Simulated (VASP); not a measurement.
# TlF (I4/mmm) in VASP: reference runs

Reference runs on TlF: the cell as given and a disturbed copy.

Program: VASP 6.6.1. These are calculated values, not measurements. Logs are shortened: lines on timing, memory, paths and dates and some standing lists are left out, and cuts for length are marked.

### 1 The structure

It takes space group I4/mmm (No. 139, tetragonal). Conventional cell: a = 3.804 Å, b = 3.804 Å, c = 6.120 Å, α = 90.00°, β = 90.00°, γ = 90.00°. Tl (site symmetry 4/mmm) is surrounded by 6 F at 2.69 to 3.06 Å. F (site symmetry 4/mmm) is surrounded by 6 Tl at 2.69 to 3.06 Å.

### 2 Single point, PBE

File INCAR:

```
SYSTEM = TlF
  PREC = Accurate
  ENCUT = 520
  EDIFF = 1E-7
  ISMEAR = -1
  SIGMA = 0.05
  LREAL = .FALSE.
  LASPH = .TRUE.
  NELM = 100
  ALGO = Normal
  ISIF = 2
  LWAVE = .FALSE.
  LCHARG = .TRUE.
  GGA = PE
  LELF = .TRUE.
  LVHAR = .TRUE.
  NBANDS = 17
```

File KPOINTS:

```
Automatic mesh
0
G
  10 10 10
  0 0 0
```

File POSCAR:

```
TlF
1.0
   -1.9020000000      1.9020000000      3.0600000000
    1.9020000000     -1.9020000000      3.0600000000
    1.9020000000      1.9020000000     -3.0600000000
Tl F
1 1
Direct
    0.0000000000      0.0000000000      0.0000000000
    0.5000000000      0.5000000000      0.0000000000
```

Potentials or basis: VASP PAW PBE potentials, release 64 (Tl_d, F).

Started as:

```
cat potpaw_PBE.64/Tl_d/POTCAR potpaw_PBE.64/F/POTCAR > POTCAR
mpirun -np 1 vasp_std > vasp.out
```

OUTCAR:

```text
SYSTEM = TlF
   PREC = Accurate
   ENCUT = 520
   EDIFF = 1E-7
   ISMEAR = -1
   LREAL = .FALSE.
   LASPH = .TRUE.
   NELM = 100
   ISIF = 2
   GGA = PE

 ion  position               nearest neighbor table
   1  0.000  0.000  0.000-   2 2.69   2 2.69   2 2.69   2 2.69
   2  0.500  0.500  0.000-   1 2.69   1 2.69   1 2.69   1 2.69

  LATTYP: Found a body centered tetragonal cell.
 ALAT       =     3.8040000000
 C/A-ratio  =     1.6088328076

  Lattice vectors:

 A1 = (  -1.9020000000,   1.9020000000,   3.0600000000)
 A2 = (   1.9020000000,  -1.9020000000,   3.0600000000)
 A3 = (   1.9020000000,   1.9020000000,  -3.0600000000)

Analysis of symmetry for initial positions (statically):
=====================================================================
 Subroutine PRICEL returns:
 Original cell was already a primitive cell.

 Routine SETGRP: Setting up the symmetry group for a
 body centered tetragonal supercell.

 Subroutine GETGRP returns: Found 16 space group operations
 (whereof 16 operations were pure point group operations)
 out of a pool of 16 trial point group operations.

The static configuration has the point symmetry D_4h.

Analysis of symmetry for dynamics (positions and initial velocities):
=====================================================================
 Subroutine PRICEL returns:
 Original cell was already a primitive cell.

 Routine SETGRP: Setting up the symmetry group for a
 body centered tetragonal supercell.

 Subroutine GETGRP returns: Found 16 space group operations
 (whereof 16 operations were pure point group operations)
 out of a pool of 16 trial point group operations.

The dynamic configuration has the point symmetry D_4h.

 Subroutine INISYM returns: Found 16 space group operations
 (whereof 16 operations are pure point group operations),
 and found     1 'primitive' translations

----------------------------------------------------------------------------------------

                                     Primitive cell

  volume of cell :      44.2795

  direct lattice vectors                    reciprocal lattice vectors
    -1.902000000  1.902000000  3.060000000     0.000000000  0.262881178  0.163398693
     1.902000000 -1.902000000  3.060000000     0.262881178  0.000000000  0.163398693
     1.902000000  1.902000000 -3.060000000     0.262881178  0.262881178  0.000000000

  length of vectors
     4.074163472  4.074163472  4.074163472     0.309524872  0.309524872  0.371770127

  position of ions in fractional coordinates (direct lattice)
     0.000000000  0.000000000  0.000000000
     0.500000000  0.500000000  0.000000000

  ion indices of the primitive-cell ions
   primitive index   ion index
                 1           1
                 2           2

----------------------------------------------------------------------------------------

 KPOINTS: Automatic mesh

Automatic generation of k-mesh.
 Grid dimensions read from file:
 generate k-points for:   10   10   10

 Generating k-lattice:

  Cartesian coordinates                     Fractional coordinates (reciprocal lattice)
     0.000000000  0.026288118  0.016339869     0.100000000  0.000000000  0.000000000
     0.026288118  0.000000000  0.016339869     0.000000000  0.100000000  0.000000000
     0.026288118  0.026288118  0.000000000     0.000000000  0.000000000  0.100000000

  Length of vectors
     0.030952487  0.030952487  0.037177013

  Shift w.r.t. Gamma in fractional coordinates (k-lattice)
     0.000000000  0.000000000  0.000000000

 Subroutine IBZKPT returns following result:
 ===========================================

 Found    102 irreducible k-points:

 Following reciprocal coordinates:
            Coordinates               Weight
  0.000000  0.000000  0.000000      1.000000
  0.100000  0.000000 -0.000000      8.000000
  0.200000  0.000000 -0.000000      8.000000
  0.300000  0.000000 -0.000000      8.000000
  0.400000  0.000000 -0.000000      8.000000
  0.500000  0.000000 -0.000000      4.000000
[... 42 lines left out ...]
 -0.100000  0.300000  0.100000      8.000000
  0.400000  0.400000  0.100000      4.000000
 [... further k-points ...]
   k-points           NKPTS =    102   k-points in BZ     NKDIM =    102   number of bands    NBANDS=     17
   number of dos      NEDOS =    301   number of ions     NIONS =      2
   total plane-waves  NPLWV =  27000
   dimension x,y,z NGX =    30 NGY =   30 NGZ =   30
   dimension x,y,z NGXF=    60 NGYF=   60 NGZF=   60
   ions per type =               1   1
   NGX,Y,Z   is equivalent  to a cutoff of  12.24, 12.24, 12.24 a.u.
   NGXF,Y,Z  is equivalent  to a cutoff of  24.48, 24.48, 24.48 a.u.
 SYSTEM =  TlF
   PREC   = accura    normal or accurate (medium, high low for compatibility)
   ISTART =      0    job   : 0-new  1-cont  2-samecut
   ICHARG =      2    charge: 1-file 2-atom 10-const
   ISPIN  =      1    spin polarized calculation?
   LNONCOLLINEAR =      F non collinear calculations
   LSORBIT =      F    spin-orbit coupling
   LASPH  =      T    aspherical Exc in radial PAW
   ENCUT  =  520.0 eV  38.22 Ry    6.18 a.u.   7.58  7.58  7.58*2*pi/ulx,y,z
   NELM   =    100;   NELMIN=  2; NELMDL= -5     # of ELM steps
   EDIFF  = 0.1E-06   stopping-criterion for ELM
   LREAL  =      F    real-space projection
   EDIFFG = 0.1E-05   stopping-criterion for IOM
   NSW    =      0    number of steps for IOM
   IBRION =     -1    ionic relax: 0-MD 1-quasi-New 2-CG
   NFREE  =      0    steps in history (QN), initial steepest desc. (CG)
   ISIF   =      2    stress and relaxation
   ISYM   =      2    0-nonsym 1-usesym 2-fastsym
   POTIM  = 0.5000    time-step for ionic-motion
   TEBEG  =    0.0;   TEEND  =   0.0 temperature during run
   PSTRESS=    0.0 pullay stress
   NELECT =      20.0000    total number of electrons
   NUPDOWN=      -1.0000    fix difference up-down
   EMIN   =  10.00;   EMAX   =-10.00  energy-range for DOS
   EFERMI =   0.00;   METHOD = LEGACY
   ISMEAR =    -1;   SIGMA  =   0.05  broadening in eV -4-tet -1-fermi 0-gaus
   EFERMI_NEDOS =   21; number of points for ismear=-14 and -15
   IALGO  =     38    algorithm
   IMIX   =      4    mixing-type and parameters
     AMIX     =   0.40;   BMIX     =  1.00
     AMIX_MAG =   1.60;   BMIX_MAG =  1.00
  volume/ion in A,a.u.               =      22.14       149.41
  Fermi-wavevector in a.u.,A,eV,Ry     =   1.256080  2.373647 21.466419  1.577737
  Thomas-Fermi vector in A             =   2.389806
   LORBIT       =      0    0 simple, 1 ext, 2 COOP (PROOUT), +10 PAW based schemes
   GGA     = PE    functional components
   LHFCALC =     F    Hartree Fock is set to
   AEXX    =    0.0000 exact exchange contribution
   IVDW    =     0    specifies the selected vdW correction
   LEPSILON=     F    determine dielectric tensor
   LRPA    =     F    only Hartree local field effects (RPA)
 non-spin polarized calculation
  energy-cutoff  :      520.00
  volume of cell :       44.28
 maximum number of plane-waves:      1213
   NGX = 15   NGY = 15   NGZ = 15

 number of electron      20.0000014 magnetization

 Free energy of the ion-electron system (eV)
  ---------------------------------------------------
  ext. energy  EPLUGINS =         0.00000000
  ---------------------------------------------------
  free energy    TOTEN  =        -7.39712528 eV

  energy without entropy =       -7.39712528  energy(sigma->0) =       -7.39712528

 E-fermi :   3.2241     XC(G=0):  -9.1220

 val. band max:        2.2695731020   @ k =   0.5000   0.0000  -0.0000
 cond. band min:       4.3145363133   @ k =   0.5000   0.0000  -0.0000
 fundamental gap:      2.0449632112
 Fermi energy:         3.2240787391

 k-point     1 :       0.0000    0.0000    0.0000
  band No.  band energies     occupation
      1     -18.8102      2.00000
      2      -7.2838      2.00000
      3      -7.2393      2.00000
      4      -7.2393      2.00000
      5      -7.2187      2.00000
      6      -7.0583      2.00000
[... 9 lines left out ...]
     16      15.3296      0.00000
     17      15.5831      0.00000

 k-point     2 :       0.1000    0.0000   -0.0000
  band No.  band energies     occupation
      1     -18.8034      2.00000
      2      -7.2755      2.00000
      3      -7.2440      2.00000
      4      -7.2325      2.00000
      5      -7.2174      2.00000
      6      -7.0737      2.00000
[... 9 lines left out ...]
     16      15.7545      0.00000
     17      15.8491      0.00000

 k-point     3 :       0.2000    0.0000   -0.0000
  band No.  band energies     occupation
      1     -18.7855      2.00000
      2      -7.2767      2.00000
      3      -7.2622      2.00000
      4      -7.2179      2.00000
      5      -7.1875      2.00000
      6      -7.1100      2.00000
[... 9 lines left out ...]
     16      16.4506      0.00000
     17      16.7473      0.00000

 k-point     4 :       0.3000    0.0000   -0.0000
  band No.  band energies     occupation
      1     -18.7633      2.00000
      2      -7.3054      2.00000
      3      -7.2792      2.00000
      4      -7.2182      2.00000
      5      -7.1351      2.00000
      6      -7.1335      2.00000
[... 9 lines left out ...]
     16      17.1537      0.00000
     17      17.5587      0.00000
[... 663 lines left out ...]
      1     -18.7398      2.00000
      2      -7.2724      2.00000
      3      -7.2298      2.00000
      4      -7.1997      2.00000
      5      -7.0840      2.00000
      6      -7.0556      2.00000
[... 9 lines left out ...]
     16      17.9417      0.00000
     17      19.9416      0.00000

 k-point    39 :       0.4000    0.2000    0.1000
  band No.  band energies     occupation
      1     -18.7384      2.00000
      2      -7.2858      2.00000
      3      -7.2183      2.00000
      4      -7.1881      2.00000
      5      -7.0880      2.00000
      6      -7.0370      2.00000
[... 9 lines left out ...]
     16      17.6735      0.00000
     17      19.8927      0.00000

 k-point    40 :       0.5000    0.2000    0.1000
  band No.  band energies     occupation
      1     -18.7427      2.00000
      2      -7.2939      2.00000
      3      -7.2206      2.00000
      4      -7.1950      2.00000
      5      -7.0811      2.00000
      6      -7.0515      2.00000
[... 9 lines left out ...]
     16      17.0560      0.00000
     17      20.5968      0.00000

 [... further k-points ...]
[... 5 lines left out ...]
  --------------------------------------------------------------------------------------
  -------------------------------------------------------------------------------------
  Total        1.0451793      1.0451793     -0.1691717      0.0000000     -0.0000000      0.0000000
  in kB       37.8180317     37.8180317     -6.1211910      0.0000000     -0.0000000      0.0000000
  external PRESSURE =      23.1716241 kB  Pullay stress =       0.0000000 kB

 VOLUME and BASIS-vectors are now :
 -----------------------------------------------------------------------------
  energy-cutoff  :      520.00
  volume of cell :       44.28
      direct lattice vectors                 reciprocal lattice vectors
    -1.902000000  1.902000000  3.060000000     0.000000000  0.262881178  0.163398693
     1.902000000 -1.902000000  3.060000000     0.262881178  0.000000000  0.163398693
     1.902000000  1.902000000 -3.060000000     0.262881178  0.262881178  0.000000000

 POSITION                                       TOTAL-FORCE (eV/Angst)
 -----------------------------------------------------------------------------------
      0.00000      0.00000      0.00000        -0.000000      0.000000     -0.000000
      0.00000      0.00000      3.06000         0.000000     -0.000000      0.000000
 -----------------------------------------------------------------------------------
    total drift:                                0.000000     -0.000000      0.000000

  FREE ENERGIE OF THE ION-ELECTRON SYSTEM (eV)
  ---------------------------------------------------
  free  energy   TOTEN  =        -7.3971252819 eV

  energy  without entropy=       -7.3971252819  energy(sigma->0) =       -7.39712528
```

Wall time 41 s (1 thread of AMD EPYC 9R45 (Zen 5), shared host); peak memory 0.19 GiB.

Results:

| Quantity | Value |
| --- | --- |
| Free energy | -7.3971 eV |
| Pressure | 2.3 GPa |
| Band gap on the k mesh | 2.04 eV, direct |

Levels at points of the mesh, in eV from the valence-band top:
```
           k point  band 6  band 7  band 8  band 9  band 10  band 11  band 12  band 13  band 14  band 15
(0.00, 0.00, 0.00)   -9.33   -4.87   -2.68   -2.68    -2.41     8.58    10.21    10.21    12.32    12.87
(0.50, 0.00, 0.00)   -9.34   -5.12   -2.37   -2.25     0.00     2.04     6.62     8.08    11.05    14.84
(0.50, 0.50, 0.00)   -9.25   -3.67   -3.17   -2.67    -2.38     4.32     6.34     6.97     8.65    12.89
(0.50, 0.50, 0.50)   -9.29   -3.48   -2.89   -2.89    -2.88     3.18     7.80     7.80     9.64    13.62
```

Caveat: spin-orbit coupling is left out, which as a rule narrows the gap of such compounds by several tenths of an eV. PBE gaps usually lie below the measured ones, often by a third to a half.

(Part 1 of 2 ends here.)
